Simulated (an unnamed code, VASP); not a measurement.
# Cross-check of ZnCdSeS (Cd0.5Zn0.5S0.5Se0.5, hexagonal wurtzite) between VASP and the unnamed code

Aim: how closely do two programs agree when they are given the same cell, functional and k mesh? The cell is invented: As first built, before any earlier steps moved the atoms or strained the cell (in the runner's words): 3x3x2 conventional cells of the CdS type (72 atoms: 18 S, 18 Zn, 18 Se, 18 Cd); Cd/Zn and S/Se share their sites, the best of 600 random draws by like-pair counts in two shells; start lattice by linear mixing of the end members' cells; atoms moved at random by 0.02 A. It may not be a known or stable phase. The structure shown is the end of the unnamed-code relaxation below.

Program: the unnamed code. Level of theory: plane waves, with VASP 6.6.1 beside it; PBEsol. Results are calculated unless marked as measured.

## Step 1: Starting point

The cell holds 72 atoms: 18 S, 18 Zn, 18 Se and 18 Cd. Cell: a = 12.109 Å, b = 12.106 Å, c = 13.261 Å, α = 90.0°, β = 90.0°, γ = 119.9°. It derives from CdS (CdS type, space group 186), repeated 3×3×2. As first built, before any earlier steps moved the atoms or strained the cell (in the runner's words): 3x3x2 conventional cells of the CdS type (72 atoms: 18 S, 18 Zn, 18 Se, 18 Cd); Cd/Zn and S/Se share their sites, the best of 600 random draws by like-pair counts in two shells; start lattice by linear mixing of the end members' cells; atoms moved at random by 0.02 A.

## Step 2: unnamed code: relaxation, PBEsol

The unnamed code runs on its default PAW (the set named soft_2) files.

This run makes the geometry at which the two programs are then compared.

Contents of input.yaml:

```yaml
crystal:
  lattice:
    - [12.18075, 0.0, 0.0]
    - [-6.09038, 10.54884, 0.0]
    - [0.0, 0.0, 13.2605]
  atoms:
    - { symbol: S, position: [0.11106, 0.22298, 0.18725] }
    - { symbol: S, position: [0.22113, 0.10833, 0.43615] }
    - { symbol: S, position: [0.10821, 0.2228, 0.68699] }
    - { symbol: S, position: [0.22365, 0.11198, 0.93679] }
    - { symbol: S, position: [0.10838, 0.55388, 0.68715] }
    - { symbol: S, position: [0.11089, 0.88918, 0.18588] }
    - { symbol: S, position: [0.11199, 0.88765, 0.68477] }
    - { symbol: S, position: [0.22448, 0.77868, 0.93739] }
    - { symbol: S, position: [0.44597, 0.22172, 0.18577] }
    - { symbol: S, position: [0.55528, 0.10969, 0.93569] }
    - { symbol: S, position: [0.44157, 0.55241, 0.18723] }
    - { symbol: S, position: [0.55615, 0.44305, 0.43602] }
    - { symbol: S, position: [0.44501, 0.5549, 0.6891] }
    - { symbol: S, position: [0.55706, 0.44397, 0.93782] }
    - { symbol: S, position: [0.77634, 0.22332, 0.68909] }
    - { symbol: S, position: [0.77754, 0.55258, 0.18561] }
    - { symbol: S, position: [0.77605, 0.8889, 0.18745] }
    - { symbol: S, position: [0.88759, 0.77909, 0.43932] }
    - { symbol: Zn, position: [0.22446, 0.10865, 0.24927] }
    - { symbol: Zn, position: [0.2203, 0.11142, 0.75149] }
    - { symbol: Zn, position: [0.11015, 0.5553, 0.0006] }
    - { symbol: Zn, position: [0.11347, 0.55739, 0.50262] }
    - { symbol: Zn, position: [0.22134, 0.77674, 0.24756] }
    - { symbol: Zn, position: [0.22136, 0.77852, 0.75009] }
    - { symbol: Zn, position: [0.55579, 0.10794, 0.25195] }
    - { symbol: Zn, position: [0.44418, 0.22338, 0.50149] }
    - { symbol: Zn, position: [0.44376, 0.555, 0.49739] }
    - { symbol: Zn, position: [0.55371, 0.7741, 0.2479] }
    - { symbol: Zn, position: [0.4475, 0.89367, 0.49748] }
    - { symbol: Zn, position: [0.55732, 0.77912, 0.75292] }
    - { symbol: Zn, position: [0.77771, 0.22108, 0.50031] }
    - { symbol: Zn, position: [0.88657, 0.10801, 0.74911] }
    - { symbol: Zn, position: [0.88686, 0.44441, 0.75] }
    - { symbol: Zn, position: [0.88721, 0.77974, 0.25141] }
    - { symbol: Zn, position: [0.77616, 0.88891, 0.50169] }
    - { symbol: Zn, position: [0.88626, 0.77669, 0.74755] }
    - { symbol: Se, position: [0.11166, 0.55767, 0.18741] }
    - { symbol: Se, position: [0.22567, 0.44462, 0.43784] }
    - { symbol: Se, position: [0.22032, 0.44317, 0.93923] }
    - { symbol: Se, position: [0.22202, 0.77806, 0.44083] }
    - { symbol: Se, position: [0.5577, 0.10989, 0.43625] }
    - { symbol: Se, position: [0.44487, 0.22312, 0.68827] }
    - { symbol: Se, position: [0.44788, 0.89278, 0.18613] }
    - { symbol: Se, position: [0.55637, 0.77735, 0.43728] }
    - { symbol: Se, position: [0.44278, 0.88639, 0.68773] }
    - { symbol: Se, position: [0.55227, 0.77675, 0.93893] }
    - { symbol: Se, position: [0.77665, 0.21836, 0.18592] }
    - { symbol: Se, position: [0.89078, 0.11169, 0.4384] }
    - { symbol: Se, position: [0.88743, 0.10952, 0.93745] }
    - { symbol: Se, position: [0.89389, 0.44915, 0.4379] }
    - { symbol: Se, position: [0.77842, 0.55686, 0.68768] }
    - { symbol: Se, position: [0.88625, 0.44327, 0.93676] }
    - { symbol: Se, position: [0.7792, 0.89092, 0.68619] }
    - { symbol: Se, position: [0.888, 0.77497, 0.93871] }
    - { symbol: Cd, position: [0.11076, 0.22168, 0.99728] }
    - { symbol: Cd, position: [0.11424, 0.22429, 0.49738] }
    - { symbol: Cd, position: [0.22269, 0.44398, 0.25227] }
    - { symbol: Cd, position: [0.22134, 0.44421, 0.74917] }
    - { symbol: Cd, position: [0.11465, 0.8923, 0.00046] }
    - { symbol: Cd, position: [0.11205, 0.88781, 0.50075] }
    - { symbol: Cd, position: [0.44595, 0.22039, 4.0e-05] }
    - { symbol: Cd, position: [0.55582, 0.10872, 0.7521] }
    - { symbol: Cd, position: [0.44527, 0.55782, 0.00087] }
    - { symbol: Cd, position: [0.55772, 0.44578, 0.24771] }
    - { symbol: Cd, position: [0.55511, 0.44481, 0.75168] }
    - { symbol: Cd, position: [0.44755, 0.89191, 0.00128] }
    - { symbol: Cd, position: [0.77745, 0.22226, 0.00081] }
    - { symbol: Cd, position: [0.88891, 0.11002, 0.24799] }
    - { symbol: Cd, position: [0.77782, 0.55165, 0.99894] }
    - { symbol: Cd, position: [0.88774, 0.44655, 0.2495] }
    - { symbol: Cd, position: [0.77775, 0.55652, 0.50266] }
    - { symbol: Cd, position: [0.77568, 0.88519, 0.00065] }
kpoints:
  mp_grid: { grid: [2, 2, 2] }
hamiltonian:
  xc: pbesol
scf:
  occupations: { method: fermi_dirac, width: 0.01 }
output:
  forces: true
  stress: true
relax:
  f_tol: 0.02
  max_steps: 45
  cell: { stress_tol: 0.1 }
```

Launch:

```sh
dft run input.yaml --threads 32 --pin off --max-ram 143360MiB --backend cuda --events-out ev --progress --plain --runs-dir out
```

Numbers of over 12 decimals in the logs are rounded to 6 here.

What it wrote:

```text
Engine: dft, aarch64-unknown-linux-gnu
Pseudopotentials: kind: paw
Pseudopotential: S, paw, valence charge 6, recommended cutoff 420 eV (normal), S.paw
Pseudopotential: Zn, paw, valence charge 12, recommended cutoff 420 eV (normal), Zn.paw
Pseudopotential: Se, paw, valence charge 16, recommended cutoff 420 eV (normal), Se.paw
Pseudopotential: Cd, paw, valence charge 20, recommended cutoff 420 eV (normal), Cd.paw
device memory: the entry about to start is reckoned to put 40.5 GiB on a device that reports 182.5 GiB free
GPU FFT provider: cuFFT
GPU libraries: cuBLAS 13.8.1, cuFFT 12.4.0, cuSOLVER 12.3.2
GPU matrix products: emulated (plane waves: as basis.precision tells), large ones in fixed point in workspaces of 1.00 GiB
Crystal: 72 atoms, lattice volume = 1703.879 Å³
Basis set: ecut = 420 eV, 33375 PW (Γ), exchange–correlation on 180×180×180 points (8 copies of the dense FFT grid, shifted against one another)
Bands: 584, of which v1, the nominal top of the filled ones, is band 486 counted from 1 (485 counted from 0)
k-points: 8
PAW frozen core: S, regenerated for the run's functional, and the local potential with it (the file was generated under x = pbe(κ = 0.804, μ = 0.219515), c = pbe(β = 0.066725))
PAW frozen core: Zn, regenerated for the run's functional, and the local potential with it (the file was generated under x = pbe(κ = 0.804, μ = 0.219515), c = pbe(β = 0.066725))
PAW frozen core: Se, regenerated for the run's functional, and the local potential with it (the file was generated under x = pbe(κ = 0.804, μ = 0.219515), c = pbe(β = 0.066725))
PAW frozen core: Cd, regenerated for the run's functional, and the local potential with it (the file was generated under x = pbe(κ = 0.804, μ = 0.219515), c = pbe(β = 0.066725))
GPU buffer pool allocated for 729000 grid points (all kernels)
GPU transforms: local potential and band sums: pruned to the plane-wave sphere, on 81×81×90
relax step   1: F+E_penalty+E_count = -319975.37227490 eV  Δ(F+E_penalty+E_count) = +0.000e0 eV  max|allowed force component| = 1.646e0 eV/Å  Δτ_max = 0.0000 Å  P = +0.683 GPa  Ω = 1703.879 Å³  (10 SCF iters, dr2 threshold 1.00e-7 eV, accepted)
[...]
relax step   2: F+E_penalty+E_count = -319979.76520251 eV  Δ(F+E_penalty+E_count) = -4.393e0 eV  max|allowed force component| = 4.227e-1 eV/Å  Δτ_max = 0.1958 Å  P = -0.981 GPa  Ω = 1716.866 Å³  energy of the carried Pulay correction = -2.901e-3 eV  (8 SCF iters, dr2 threshold 7.20e-6 eV, accepted)
[...]
relax step   3: F+E_penalty+E_count = -319980.06453550 eV  Δ(F+E_penalty+E_count) = -2.993e-1 eV  max|allowed force component| = 3.953e-1 eV/Å  Δτ_max = 0.1197 Å  P = -0.312 GPa  Ω = 1694.670 Å³  energy of the carried Pulay correction = +2.070e-3 eV  (7 SCF iters, dr2 threshold 7.20e-6 eV, accepted)
[...]
relax step   4: F+E_penalty+E_count = -319980.14715733 eV  Δ(F+E_penalty+E_count) = -8.262e-2 eV  max|allowed force component| = 4.130e-2 eV/Å  Δτ_max = 0.0774 Å  P = +0.051 GPa  Ω = 1684.217 Å³  energy of the carried Pulay correction = +4.434e-3 eV  (6 SCF iters, dr2 threshold 7.20e-6 eV, accepted)
[...]
relax step   5: F+E_penalty+E_count = -319980.14950683 eV  Δ(F+E_penalty+E_count) = -2.350e-3 eV  max|allowed force component| = 5.475e-3 eV/Å  Δτ_max = 0.0137 Å  P = +0.003 GPa  Ω = 1685.584 Å³  energy of the carried Pulay correction = +4.124e-3 eV  (7 SCF iters, dr2 threshold 1.07e-7 eV, accepted)
[...]
relax step   6: F+E_penalty+E_count = -319980.14476583 eV  Δ(F+E_penalty+E_count) = +4.741e-3 eV  max|allowed force component| = 5.456e-3 eV/Å  Δτ_max = 0.0000 Å  P = +0.005 GPa  Ω = 1685.584 Å³  stress off target by 7.18e-3 GPa  SCF on the basis re-selected at this cell (its energy is not comparable with the rows above)  (5 SCF iters)
basis re-selected at this cell: Δ(F+E_penalty+E_count) = +4.741e-3 eV, ΔP = +0.003 GPa vs the last step (what re-selecting the basis moved, of the pressure what is left beyond the Pulay correction that the steps carried, after the strain that the cell walked since its last selection, with what the two solves' SCF thresholds leave and, on support functions, any second-order correction that the steps lacked; it is no measure of the basis error at this ecutwfc). The dense FFT grid was sized anew with the basis: this SCF ran on 81×81×90 points, the steps before it on 90×90×90, so part of this shift can come from that change (see relax.cell in the input reference). [rest of the remark cut]
SCF converged after 5 iterations
Free energy (F): -319980.144766 eV
Internal energy: -319980.144766 eV  (E = F + TS)
E sigma→0 (E₀):  -319980.144766 eV
Fermi energy:    7.577102 eV
--- Forces (eV/Å), atoms counted from 1 ---
  max |Σ_I F_I| component: 3.54e-6 eV/Å
--- Stress (GPa, compression-positive) ---
        0.006860       0.000545      -0.000628
        0.000545       0.003675      -0.000407
       -0.000628      -0.000407       0.005145
  P = ⅓ Tr σ = 0.0052 GPa (0.052 kbar)
--- Band table (eV; the first three rows and the last of 8) ---
--- Relaxed structure (5 steps of the walk, 5 accepted, 1 SCFs on fresh bases) ---
  F+E_penalty+E_count = -319980.14476583 eV   max|allowed force component| = 5.456e-3 eV/Å   (the final SCF, on the basis selected at the relaxed cell)
  cell:  # Å, volume = 1685.5836 Å³
    - [12.109310, 0.013868, -0.00456625]
    - [-6.042650, 10.489592, -0.00335603]
    - [-0.00497102, -0.00708875, 13.261299]
  atoms:
    [... one line an atom ...]
```

Wall time 13 s (1 × NVIDIA GB200 with 32 threads of Arm Neoverse V2, shared host); peak memory 2.1 GiB.

## Step 3: VASP: single point, PBEsol

The same cell, functional, mesh and smearing now go to VASP, with its own data sets.

Lines of VASP's logs that name or quote its potential files are left out.

Contents of INCAR:

```
SYSTEM = ZnCdSeS
PREC = Accurate
ENCUT = 400
EDIFF = 1E-06
NELM = 120
ISMEAR = -1
SIGMA = 0.01
LREAL = Auto
ALGO = Normal
GGA = PS
NBANDS = 376
LORBIT = 11
LWAVE = .FALSE.
LCHARG = .FALSE.
ISIF = 2
LASPH = .TRUE.
GGA_COMPAT = .FALSE.
EFERMI = MIDGAP
KPAR = 8
```

Contents of POSCAR:

```
ZnCdSeS
1.0
   12.1093100000      0.0138680000     -0.0045660000
   -6.0426500000     10.4895920000     -0.0033560000
   -0.0049710000     -0.0070890000     13.2612990000
S Zn Se Cd
18 18 18 18
Direct
    0.1207800000      0.2136200000      0.1942500000
    0.2332100000      0.1140700000      0.4305300000
    0.1072700000      0.2082800000      0.6959200000
    0.2235900000      0.1063400000      0.9294800000
    0.1084900000      0.5639500000      0.6841200000
    0.1094000000      0.8905800000      0.1999500000
    0.1115600000      0.8888400000      0.6946300000
    0.2163900000      0.7707200000      0.9250300000
    0.4356100000      0.2094000000      0.1979100000
    0.5506300000      0.1096400000      0.9309700000
    0.4538400000      0.5687500000      0.1943300000
    0.5415900000      0.4371600000      0.4460900000
    0.4500700000      0.5642500000      0.6784800000
    0.5534300000      0.4393600000      0.9430100000
    0.7936400000      0.2299400000      0.6848800000
    0.7818600000      0.5718100000      0.1955900000
    0.7714400000      0.8749900000      0.1948900000
    0.8861200000      0.7866100000      0.4300500000
    0.2231600000      0.1053900000      0.2544900000
    0.2107700000      0.0998800000      0.7540900000
    0.1161400000      0.5670400000      0.9899200000
    0.1138900000      0.5600100000      0.5090000000
    0.2197100000      0.7845400000      0.2503800000
    0.2118400000      0.7737700000      0.7482800000
    0.5458100000      0.1088500000      0.2573000000
    0.4384500000      0.2230900000      0.4965400000
    0.4498800000      0.5562300000      0.5030000000
    0.5598700000      0.7772300000      0.2531200000
    0.4445900000      0.8872500000      0.4969500000
    0.5551500000      0.7729000000      0.7354000000
    0.7763800000      0.2211500000      0.5087300000
    0.8917800000      0.1128400000      0.7384100000
    0.8983600000      0.4444100000      0.7402200000
    0.8910000000      0.7829300000      0.2530900000
    0.7770000000      0.8828600000      0.4971900000
    0.8989200000      0.7848100000      0.7461100000
    0.1201500000      0.5724800000      0.1745700000
    0.2281000000      0.4542800000      0.4481700000
    0.2181000000      0.4487600000      0.9376000000
    0.2248200000      0.7727600000      0.4344400000
    0.5551900000      0.1134400000      0.4432800000
    0.4259400000      0.2146700000      0.6806600000
    0.4442000000      0.8886700000      0.1959600000
    0.5567200000      0.7758100000      0.4376900000
    0.4332100000      0.8742300000      0.6809700000
    0.5538300000      0.7773700000      0.9191900000
    0.7624700000      0.2156200000      0.1905900000
    0.8790000000      0.1048500000      0.4463800000
    0.8894300000      0.1097100000      0.9232500000
    0.8956700000      0.4399400000      0.4459100000
    0.7903300000      0.5620700000      0.6922500000
    0.9008600000      0.4515000000      0.9252500000
    0.7802800000      0.8877200000      0.6819800000
    0.8931000000      0.7808000000      0.9290100000
    0.1141000000      0.2162800000      0.0039300000
    0.1160300000      0.2165700000      0.5060800000
    0.2248700000      0.4455900000      0.2501700000
    0.2221400000      0.4451400000      0.7403200000
    0.1180300000      0.8886300000      0.0084900000
    0.1099800000      0.8920000000      0.5034700000
    0.4407600000      0.2164300000      0.0072100000
    0.5613100000      0.1123700000      0.7418800000
    0.4485700000      0.5579900000      0.0063100000
    0.5532600000      0.4416700000      0.2558900000
    0.5534400000      0.4466400000      0.7536300000
    0.4376900000      0.8873100000      0.9974900000
    0.7729400000      0.2216300000      0.9948900000
    0.8901600000      0.1050500000      0.2500700000
    0.7776300000      0.5547500000      0.0054600000
    0.8916600000      0.4520400000      0.2495900000
    0.7738300000      0.5603000000      0.4959300000
    0.7736800000      0.8870300000      0.0064400000
```

Contents of KPOINTS:

```
Automatic mesh
0
Gamma
2 2 2
0 0 0
```

The projector-augmented-wave data sets are S, Zn, Se and Cd (PBE family, release 64).

Launch:

```sh
mpirun -np 8 vasp_std
```

What it wrote:

```text
[banner, memory and clock lines left out]
running    8 mpi-ranks, on    1 nodes
[...]
|                                                                             |
|           W    W    AA    RRRRR   N    N  II  N    N   GGGG   !!!           |
|           W    W   A  A   R    R  NN   N  II  NN   N  G    G  !!!           |
|           W    W  A    A  R    R  N N  N  II  N N  N  G       !!!           |
|           W WW W  AAAAAA  RRRRR   N  N N  II  N  N N  G  GGG   !            |
|           WW  WW  A    A  R   R   N   NN  II  N   NN  G    G                |
|           W    W  A    A  R    R  N    N  II  N    N   GGGG   !!!           |
|                                                                             |
|     For optimal performance we recommend to set                             |
|       NCORE = 2 up to number-of-cores-per-socket                            |
|     NCORE specifies how many cores store one orbital (NPAR=cpu/NCORE).      |
|     This setting can greatly improve the performance of VASP for DFT.       |
[...]
|                                                                             |
|     You enforced a specific xc type in the INCAR file but a different       |
|     [... a line on the potential file left out ...]
|     I HOPE YOU KNOW WHAT YOU ARE DOING!                                     |
|                                                                             |

 LDA part: xc-table for (Slater+PW92), standard interpolation
 POSCAR, INCAR and KPOINTS ok, starting setup
[...]
entering main loop
       N       E                     dE             d eps       ncg     rms          rms(c)
DAV:   1     0.548654421730E+04    0.54865E+04   -0.24783E+05  6032   0.150E+03
DAV:   2     0.594162413887E+03   -0.48924E+04   -0.47167E+04  6016   0.411E+02
DAV:   3    -0.201936009741E+03   -0.79610E+03   -0.77205E+03  6576   0.155E+02
DAV:   4    -0.257663347834E+03   -0.55727E+02   -0.55139E+02  6784   0.411E+01
[...]
DAV:  16    -0.244508374507E+03   -0.29764E-05   -0.10967E-05  6336   0.177E-02    0.901E-03
DAV:  17    -0.244508375862E+03   -0.13548E-05   -0.62576E-06  5640   0.562E-03    0.475E-03
DAV:  18    -0.244508375778E+03    0.83819E-07   -0.19636E-06  3824   0.777E-03
   1 F= -.24450838E+03 E0= -.24450838E+03  d E =0.000000E+00
```

Parts of OUTCAR (step 3):

```text
 POSITION                                       TOTAL-FORCE (eV/Angst)
 -----------------------------------------------------------------------------------
      0.17077      2.24108      2.57474         0.019595     -0.006938      0.010052
      2.13259      1.19673      5.70794         0.018415      0.010582     -0.020333
      0.03694      2.18133      9.22761        -0.001424     -0.018381      0.020167
      2.06032      1.11197     12.32473        -0.000501     -0.001315     -0.031247
     -2.09741      5.91226      9.06993        -0.014707      0.011960     -0.004957
     -4.05770      9.34192      2.64811        -0.000658      0.000457      0.023510
     -4.02349      9.32019      9.20820         0.002127      0.001562      0.018518
     -2.04146      8.08098     12.26352        -0.002420     -0.022736     -0.022608
      4.00862      2.20116      2.62185         0.000063     -0.017685      0.015703
      6.00061      1.15112     12.34299        -0.000196     -0.001797     -0.005738
      2.05797      5.97087      2.57309         0.001810      0.028176      0.011805
      3.91446      4.58998      5.91179        -0.019085     -0.010466      0.018967
      2.03710      5.92018      8.99358        -0.000775      0.022206     -0.011988
      4.04207      4.60970     12.50154         0.000107     -0.001231     -0.003696
[...]
-----------------------------------------------------------------------------------
    total drift:                               -0.008691     -0.050918     -0.029768

  FREE ENERGIE OF THE ION-ELECTRON SYSTEM (eV)
  ---------------------------------------------------
  free  energy   TOTEN  =      -244.5083757785 eV

  energy  without entropy=     -244.5083757785  energy(sigma->0) =     -244.50837578
```

The run ends at a pressure of -0.01 GPa, with forces up to 0.032 eV/Å.

## Step 4: Side by side

Known differences besides the potentials themselves: the data sets hold 972 valence electrons in the unnamed code (on its default PAW (the set named soft_2) files) and 648 in VASP; the cutoff is 420 eV in the unnamed code and 400 eV in VASP (PREC = Accurate, projectors in real space); the unnamed code makes its cores anew for this functional, VASP keeps those of its PBE data sets. Total energies have different zeros and are not compared.

Compared:

| quantity | unnamed code | VASP | difference |
| --- | --- | --- | --- |
| gap on the k mesh (eV) | 1.014 | 1.014 | 0.000 |

A gap on the mesh is an upper bound, since the band edges may lie between its points.

## Step 5: What came out

```
difference in gap on the k mesh (single point, PBEsol) : -3.6e-4 eV
```

In words: The difference in gap on the k mesh is -3.6e-4 eV (single point, PBEsol), within the 0.08 eV picked in this series as the mark of a large difference. The data sets hold unlike numbers of valence electrons (972 in the unnamed code and 648 in VASP), so part of the differences may come from the potentials. Such differences can come from data sets, numerical settings and the points named under the comparisons, not from the functional's error against experiment.

[Lines on the potential files, build, host, timing and source positions are cut from VASP's logs without a mark.]

[Logs are printed without paths, hosts, clocks, repeated set-up lines and the standing remarks that a program may print on its own settings, such as how far it seeks lower states.]

[Hosts, paths, dates, database ids (printed as entryN), source tags and the programs' standing remarks are cut or masked in the printed files.]

[VASP runs that did not converge can be left out without a line of their own.]
